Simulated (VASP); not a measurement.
Consider the following.

Space group Pm-3m (No. 221); a = 3.7459 Å, b = 3.7459 Å, c = 3.7459 Å, α = 90.00°, β = 90.00°, γ = 90.00°

```tsv
atom	site	symmetry	x	y	z
Cu	3c	4/mm.m	0.0000	0.5000	0.5000
Au	1a	m-3m	0.0000	0.0000	0.0000
```

Method: TPSS meta-GGA, VASP's PBE PAW potentials (set 64) (plane waves; VASP 6.6.1). Settings: 520 eV cut-off, 8×8×8 Γ-centred mesh, first-order Methfessel-Paxton smearing of 0.10 eV, potentials Cu Au.

Task: Give the energy at these volumes per atom, relative to the lowest: 12.28, 12.67, 13.07, 13.46, 13.85 Å³.

Result: 31.4, 8.6, 0.0, 3.4, 16.8 meV/atom. A third-order Birch-Murnaghan fit gives B0 = 158 GPa and B0′ = 4.9.

Measured: a 3.750 Å (computed value off by -0.1 %), as given by Niraj K. Nepal et al., Physical Review B (2019), arXiv:1905.09348. The calculation is for a static lattice, while the measured a holds thermal and zero-point effects, which are part of the difference.

The compound is Cu3Au in the L1_2 structure. It was relaxed first.
